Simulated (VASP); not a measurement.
# Li (Fmmm) in VASP: further runs

Runs on Li. Level: PBEsol. Tasks: single point.

Everything below comes from runs of VASP 6.6.1. Logs are shortened: lines on timing, memory, paths and dates and some standing lists are left out, and cuts for length are marked.

### 1 The cell of the first run

Symmetry: Fmmm, No. 69, orthorhombic system. The conventional cell has a = 3.500 Å, b = 4.888 Å, c = 5.012 Å, α = 90.00°, β = 90.00°, γ = 90.00°. Around Li (site symmetry mmm) lie 8 Li at 3.01 to 3.06 Å.

### 2 Single point, PBEsol (strain +0.0250 x Voigt [0, 0, 0, 1, 0, 0], atoms carried along)

INCAR

```
SYSTEM = Li
  ALGO = Fast
  EDIFF = 1E-7
  ENCUT = 520
  GGA = PS
  ISIF = 2
  ISMEAR = 0
  LASPH = .TRUE.
  LCHARG = .TRUE.
  LELF = .TRUE.
  LREAL = .FALSE.
  LVHAR = .TRUE.
  LWAVE = .FALSE.
  NBANDS = 8
  NELM = 60
  PREC = Accurate
  SIGMA = 0.15
```

KPOINTS

```
k-points
0
G
  20 20 20
  0 0 0
```

POSCAR

```
Li
1.0
   -1.7500000000      1.7718750000      1.7718750000
    1.7500000000     -1.7281250000      1.7281250000
    1.7500000000      1.7281250000     -1.7281250000
Li
1
Direct
    0.0000000000      0.0000000000      0.0000000000
```

Potentials or basis: VASP PAW PBE potentials, release 64 (Li_sv).

Started as:

```
> cat potpaw_PBE.64/Li_sv/POTCAR > POTCAR
> mpirun -np 1 vasp_std > vasp.out
```

OUTCAR:

```text
SYSTEM = Li
   EDIFF = 1E-7
   ENCUT = 520
   GGA = PS
   ISIF = 2
   ISMEAR = 0
   LASPH = .TRUE.
   LREAL = .FALSE.
   NELM = 60
   PREC = Accurate

 ion  position               nearest neighbor table
   1  0.000  0.000  0.000-

  LATTYP: Found a face centered orthorhombic cell.
 ALAT       =     3.5000000000
 B/A-ratio  =     1.3965358928
 C/A-ratio  =     1.4318912319

  Lattice vectors:

 A1 = (   0.0000000000,   3.5000000000,   0.0437500000)
 A2 = (   1.7500000000,   1.7718750000,   1.7718750000)
 A3 = (   1.7500000000,   1.7281250000,  -1.7281250000)

Analysis of symmetry for initial positions (statically):
=====================================================================
 Subroutine PRICEL returns:
 Original cell was already a primitive cell.

 Routine SETGRP: Setting up the symmetry group for a
 face centered orthorhombic supercell.

 Subroutine GETGRP returns: Found  8 space group operations
 (whereof  8 operations were pure point group operations)
 out of a pool of  8 trial point group operations.

The static configuration has the point symmetry D_2h.

Analysis of symmetry for dynamics (positions and initial velocities):
=====================================================================
 Subroutine PRICEL returns:
 Original cell was already a primitive cell.

 Routine SETGRP: Setting up the symmetry group for a
 face centered orthorhombic supercell.

 Subroutine GETGRP returns: Found  8 space group operations
 (whereof  8 operations were pure point group operations)
 out of a pool of  8 trial point group operations.

The dynamic configuration has the point symmetry D_2h.

 Subroutine INISYM returns: Found  8 space group operations
 (whereof  8 operations are pure point group operations),
 and found     1 'primitive' translations

----------------------------------------------------------------------------------------

                                     Primitive cell

  volume of cell :      21.4342

  direct lattice vectors                    reciprocal lattice vectors
    -1.750000000  1.771875000  1.771875000     0.000000000  0.282186949  0.282186949
     1.750000000 -1.728125000  1.728125000     0.285714286 -0.003571987  0.285758936
     1.750000000  1.728125000 -1.728125000     0.285714286  0.285758936 -0.003571987

  length of vectors
     3.056400175  3.005882904  3.005882904     0.399072610  0.404108378  0.404108378

  position of ions in fractional coordinates (direct lattice)
     0.000000000  0.000000000  0.000000000

[... 73 lines left out ...]
   ENCUT  =  520.0 eV  38.22 Ry    6.18 a.u.   5.68  5.59  5.59*2*pi/ulx,y,z
   NELM   =     60;   NELMIN=  2; NELMDL= -5     # of ELM steps
   EDIFF  = 0.1E-06   stopping-criterion for ELM
   LREAL  =      F    real-space projection
   EDIFFG = 0.1E-05   stopping-criterion for IOM
   NSW    =      0    number of steps for IOM
   IBRION =     -1    ionic relax: 0-MD 1-quasi-New 2-CG
   NFREE  =      0    steps in history (QN), initial steepest desc. (CG)
   ISIF   =      2    stress and relaxation
   ISYM   =      2    0-nonsym 1-usesym 2-fastsym
   POTIM  = 0.5000    time-step for ionic-motion
   TEBEG  =    0.0;   TEEND  =   0.0 temperature during run
   PSTRESS=    0.0 pullay stress
   NELECT =       3.0000    total number of electrons
   NUPDOWN=      -1.0000    fix difference up-down
   EMIN   =  10.00;   EMAX   =-10.00  energy-range for DOS
   EFERMI =   0.00;   METHOD = LEGACY
   ISMEAR =     0;   SIGMA  =   0.15  broadening in eV -4-tet -1-fermi 0-gaus
   EFERMI_NEDOS =   21; number of points for ismear=-14 and -15
   IALGO  =     68    algorithm
   IMIX   =      4    mixing-type and parameters
     AMIX     =   0.40;   BMIX     =  1.00
     AMIX_MAG =   1.60;   BMIX_MAG =  1.00
  volume/ion in A,a.u.               =      21.43       144.64
  Fermi-wavevector in a.u.,A,eV,Ry     =   0.849989  1.606246  9.829948  0.722481
  Thomas-Fermi vector in A             =   1.965896
   LORBIT       =      0    0 simple, 1 ext, 2 COOP (PROOUT), +10 PAW based schemes
   GGA     = PS    functional components
   LHFCALC =     F    Hartree Fock is set to
   AEXX    =    0.0000 exact exchange contribution
   IVDW    =     0    specifies the selected vdW correction
   LEPSILON=     F    determine dielectric tensor
   LRPA    =     F    only Hartree local field effects (RPA)
 non-spin polarized calculation
 RMM-DIIS sequential band-by-band and
 Gauss-broadening in eV      SIGMA  =   0.15
  energy-cutoff  :      520.00
  volume of cell :       21.43
 maximum number of plane-waves:       595
   NGX = 11   NGY = 11   NGZ = 11

 number of electron       2.9999992 magnetization

 Free energy of the ion-electron system (eV)
  ---------------------------------------------------
  ext. energy  EPLUGINS =         0.00000000
  ---------------------------------------------------
  free energy    TOTEN  =        -1.96574199 eV

  energy without entropy =       -1.96028908  energy(sigma->0) =       -1.96301554

 E-fermi :   0.4865     XC(G=0):  -6.8828

 val. band max:        0.4862891398   @ k =  -0.3500   0.3500   0.2500
 cond. band min:       0.4880435761   @ k =   0.3500  -0.3500   0.2500
 fundamental gap:      0.0017544363
 Fermi energy:         0.4865001136

 k-point     1 :       0.0000    0.0000    0.0000
  band No.  band energies     occupation
      1     -45.5347      2.00000
      2      -3.0056      2.00000
      3      14.3216      0.00000
      4      14.5435      0.00000
      5      14.7336      0.00000
      6      18.9424      0.00000
      7      19.0869      0.00000
      8      19.2131      0.00000
[... 243 lines left out ...]
 k-point    24 :       0.1000    0.1000   -0.0000
  band No.  band energies     occupation
      1     -45.5304      2.00000
      2      -2.4586      2.00000
      3      11.5879      0.00000
      4      12.0271      0.00000
      5      13.4042      0.00000
      6      16.8056      0.00000
      7      17.2233      0.00000
      8      19.2369      0.00000

 [... further k-points ...]
[... 5 lines left out ...]
  --------------------------------------------------------------------------------------
  -------------------------------------------------------------------------------------
  Total       -0.1057964     -0.1073196     -0.1073196      0.0000000     -0.0381336     -0.0000000
  in kB       -7.9081569     -8.0220125     -8.0220125      0.0000000     -2.8504435     -0.0000000
  external PRESSURE =      -7.9840607 kB  Pullay stress =       0.0000000 kB

 VOLUME and BASIS-vectors are now :
 -----------------------------------------------------------------------------
  energy-cutoff  :      520.00
  volume of cell :       21.43
      direct lattice vectors                 reciprocal lattice vectors
    -1.750000000  1.771875000  1.771875000     0.000000000  0.282186949  0.282186949
     1.750000000 -1.728125000  1.728125000     0.285714286 -0.003571987  0.285758936
     1.750000000  1.728125000 -1.728125000     0.285714286  0.285758936 -0.003571987

 POSITION                                       TOTAL-FORCE (eV/Angst)
 -----------------------------------------------------------------------------------
      0.00000      0.00000      0.00000         0.000000      0.000000     -0.000000
 -----------------------------------------------------------------------------------
    total drift:                               -0.000000      0.000000      0.000000

  FREE ENERGIE OF THE ION-ELECTRON SYSTEM (eV)
  ---------------------------------------------------
  free  energy   TOTEN  =        -1.9657419901 eV

  energy  without entropy=       -1.9602890806  energy(sigma->0) =       -1.96301554
```

OSZICAR:

```text
N       E                     dE             d eps       ncg     rms          rms(c)
DAV:   1    -0.166609484039E+00   -0.16661E+00   -0.69653E+02 18776   0.254E+02
DAV:   2    -0.194258243478E+01   -0.17760E+01   -0.17329E+01 27304   0.348E+01
DAV:   3    -0.196800672465E+01   -0.25424E-01   -0.25393E-01 21240   0.320E+00
DAV:   4    -0.196832829027E+01   -0.32157E-03   -0.32154E-03 27464   0.313E-01
DAV:   5    -0.196832948184E+01   -0.11916E-05   -0.11916E-05 22152   0.153E-02    0.381E-01
RMM:   6    -0.196651000509E+01    0.18195E-02   -0.27157E-04 25664   0.952E-02    0.224E-01
RMM:   7    -0.196568684059E+01    0.82316E-03   -0.11631E-03 28863   0.200E-01    0.262E-02
RMM:   8    -0.196572128205E+01   -0.34441E-04   -0.21364E-04 30124   0.901E-02    0.309E-03
RMM:   9    -0.196573580722E+01   -0.14525E-04   -0.90338E-05 31183   0.591E-02    0.531E-03
RMM:  10    -0.196574046648E+01   -0.46593E-05   -0.29464E-05 31075   0.364E-02    0.713E-03
RMM:  11    -0.196574438791E+01   -0.39214E-05   -0.15112E-05 30907   0.269E-02    0.176E-02
RMM:  12    -0.196574391559E+01    0.47231E-06   -0.44829E-06 29757   0.165E-02    0.140E-02
RMM:  13    -0.196574206762E+01    0.18480E-05   -0.11334E-06 27195   0.976E-03    0.129E-03
RMM:  14    -0.196574199012E+01    0.77500E-07   -0.33530E-07 24691   0.471E-03
   1 F= -.19657420E+01 E0= -.19630155E+01  d E =-.545291E-02
```

Run time: 62 s. Hardware: 1 thread of Intel Xeon 6975P-C (Granite Rapids), shared host; peak memory 0.26 GiB.

What came out:

* Free energy: -1.9657 eV
* Band gap on the k mesh: none (metal or under the smearing width)

Caveat: the cutoff is under 1.25 times the usual one of these potentials, so pressure, stress and relaxed cells hold a basis-set (Pulay) error; the PAW data sets were made with another functional, which shifts forces and pressure a little.

### 3 Single point, PBEsol (strain +0.0375 x Voigt [0, 0, 0, 1, 0, 0], atoms carried along)

INCAR

```
  PREC = Accurate
  ENCUT = 520
  EDIFF = 1E-6
  ISMEAR = 0
  SIGMA = 0.15
  LREAL = F
  LASPH = T
  NELM = 100
  ALGO = Fast
  ISIF = 2
  LWAVE = F
  LCHARG = T
  GGA = PS
  LELF = T
  LVHAR = T
  NBANDS = 8
```

KPOINTS

```
Automatic mesh
0
Gamma
  20 20 20
```

POSCAR

```
Li
1.0
   -1.7500000000      1.7828125000      1.7828125000
    1.7500000000     -1.7171875000      1.7171875000
    1.7500000000      1.7171875000     -1.7171875000
Li
1
Direct
    0.0000000000      0.0000000000      0.0000000000
```

Potentials or basis: VASP PAW PBE potentials, release 64 (Li_sv).

Started as:

```
> cat potpaw_PBE.64/Li_sv/POTCAR > POTCAR
> mpirun -np 1 vasp_std > vasp.out
```

Run time: 57 s. Hardware: 1 thread of Intel Xeon 6975P-C (Granite Rapids), shared host; peak memory 0.25 GiB.

Results (log left out):

* Free energy: -1.9652 eV
* Band gap on the k mesh: none (metal or under the smearing width)

Levels at points of the mesh, in eV from the Fermi level:
```
           k point  band 1  band 2  band 3  band 4  band 5  band 6
(0.00, 0.00, 0.00)  -46.03   -3.49   13.72   14.06   14.33   18.27
(0.50, 0.00, 0.00)  -46.02    0.09    2.85   10.23   11.56   13.32
(0.00, 0.50, 0.00)  -46.01    0.25    3.08    9.89   11.51   13.10
(0.00, 0.50, 0.50)  -46.01    0.41    3.30    9.73   11.25   12.97
(0.50, 0.50, 0.50)  -46.00    5.22    5.32    5.44    7.51    7.52
```

Caveat: the cutoff is under 1.25 times the usual one of these potentials, so pressure, stress and relaxed cells hold a basis-set (Pulay) error; the PAW data sets were made with another functional, which shifts forces and pressure a little.

### 4 Single point, PBEsol (strain +0.0125 x Voigt [0, 0, 0, 1, 0, 0], atoms carried along)

INCAR

```
ALGO     = Fast           # electronic algorithm
EDIFF    = 1E-6           # SCF threshold, eV
ENCUT    = 520            # plane-wave cutoff, eV
GGA      = PS             # functional
ISIF     = 2              # what is computed and relaxed
ISMEAR   = 0              # smearing method
LASPH    = T              # aspherical terms in the spheres
LCHARG   = F              # write CHGCAR
LREAL    = F              # projectors in reciprocal space
LWAVE    = F              # write WAVECAR
NBANDS   = 8              # bands
NELM     = 60             # most SCF steps
PREC     = Accurate       # precision mode
SIGMA    = 0.15           # smearing width, eV
```

KPOINTS

```
k-points
0
Gamma
  20 20 20
```

POSCAR

```
Li
1.0
   -1.7500000000      1.7609375000      1.7609375000
    1.7500000000     -1.7390625000      1.7390625000
    1.7500000000      1.7390625000     -1.7390625000
Li
1
Direct
    0.0000000000      0.0000000000      0.0000000000
```

Started as:

```
> cat potpaw_PBE.64/Li_sv/POTCAR > POTCAR
> mpirun -np 1 vasp_std > vasp.out
```

Run time: 53 s. Hardware: 1 thread of Intel Xeon 6975P-C (Granite Rapids), shared host; peak memory 0.26 GiB.

It converged, with:

| Property | Result |
| --- | --- |
| Free energy | -1.9661 eV |
| Band gap on the k mesh | none (metal or under the smearing width) |

Levels at points of the mesh, in eV from the Fermi level:
```tsv
k point	band 1	band 2	band 3	band 4	band 5
(0.00, 0.00, 0.00)	-46.03	-3.49	13.95	14.05	14.15
(0.50, 0.00, 0.00)	-46.01	0.19	3.00	10.06	11.46
(0.00, 0.50, 0.00)	-46.01	0.25	3.08	9.96	11.42
(0.00, 0.50, 0.50)	-46.01	0.30	3.15	9.89	11.35
(0.50, 0.50, 0.50)	-46.00	5.28	5.32	5.36	7.51
```

Caveat: the cutoff is under 1.25 times the usual one of these potentials, so pressure, stress and relaxed cells hold a basis-set (Pulay) error; the PAW data sets were made with another functional, which shifts forces and pressure a little.

### 5 Overview

| cell | further INCAR settings | gap on the mesh (eV) |
| --- | --- | --- |
| strain +0.0250 x Voigt [0, 0, 0, 1, 0, 0], atoms carried along | ALGO = Fast; EDIFF = 1e-07; NBANDS = 8 | none |
| strain +0.0375 x Voigt [0, 0, 0, 1, 0, 0], atoms carried along | ALGO = Fast; EDIFF = 1e-06; NBANDS = 8 | none |
| strain +0.0125 x Voigt [0, 0, 0, 1, 0, 0], atoms carried along | ALGO = Fast; EDIFF = 1e-06; NBANDS = 8 | none |

Alike in all rows: task single point; level PBEsol; potentials or basis VASP PAW PBE potentials, release 64 (Li_sv); no spin polarisation; k mesh 20 × 20 × 20; cutoff (eV) 520; smearing gaussian 0.15 eV.

Caveats: the cutoff is under 1.25 times the usual one of these potentials, so pressure, stress and relaxed cells hold a basis-set (Pulay) error; the PAW data sets were made with another functional, which shifts forces and pressure a little.

Absolute energies hang on the potentials; compare differences alone.
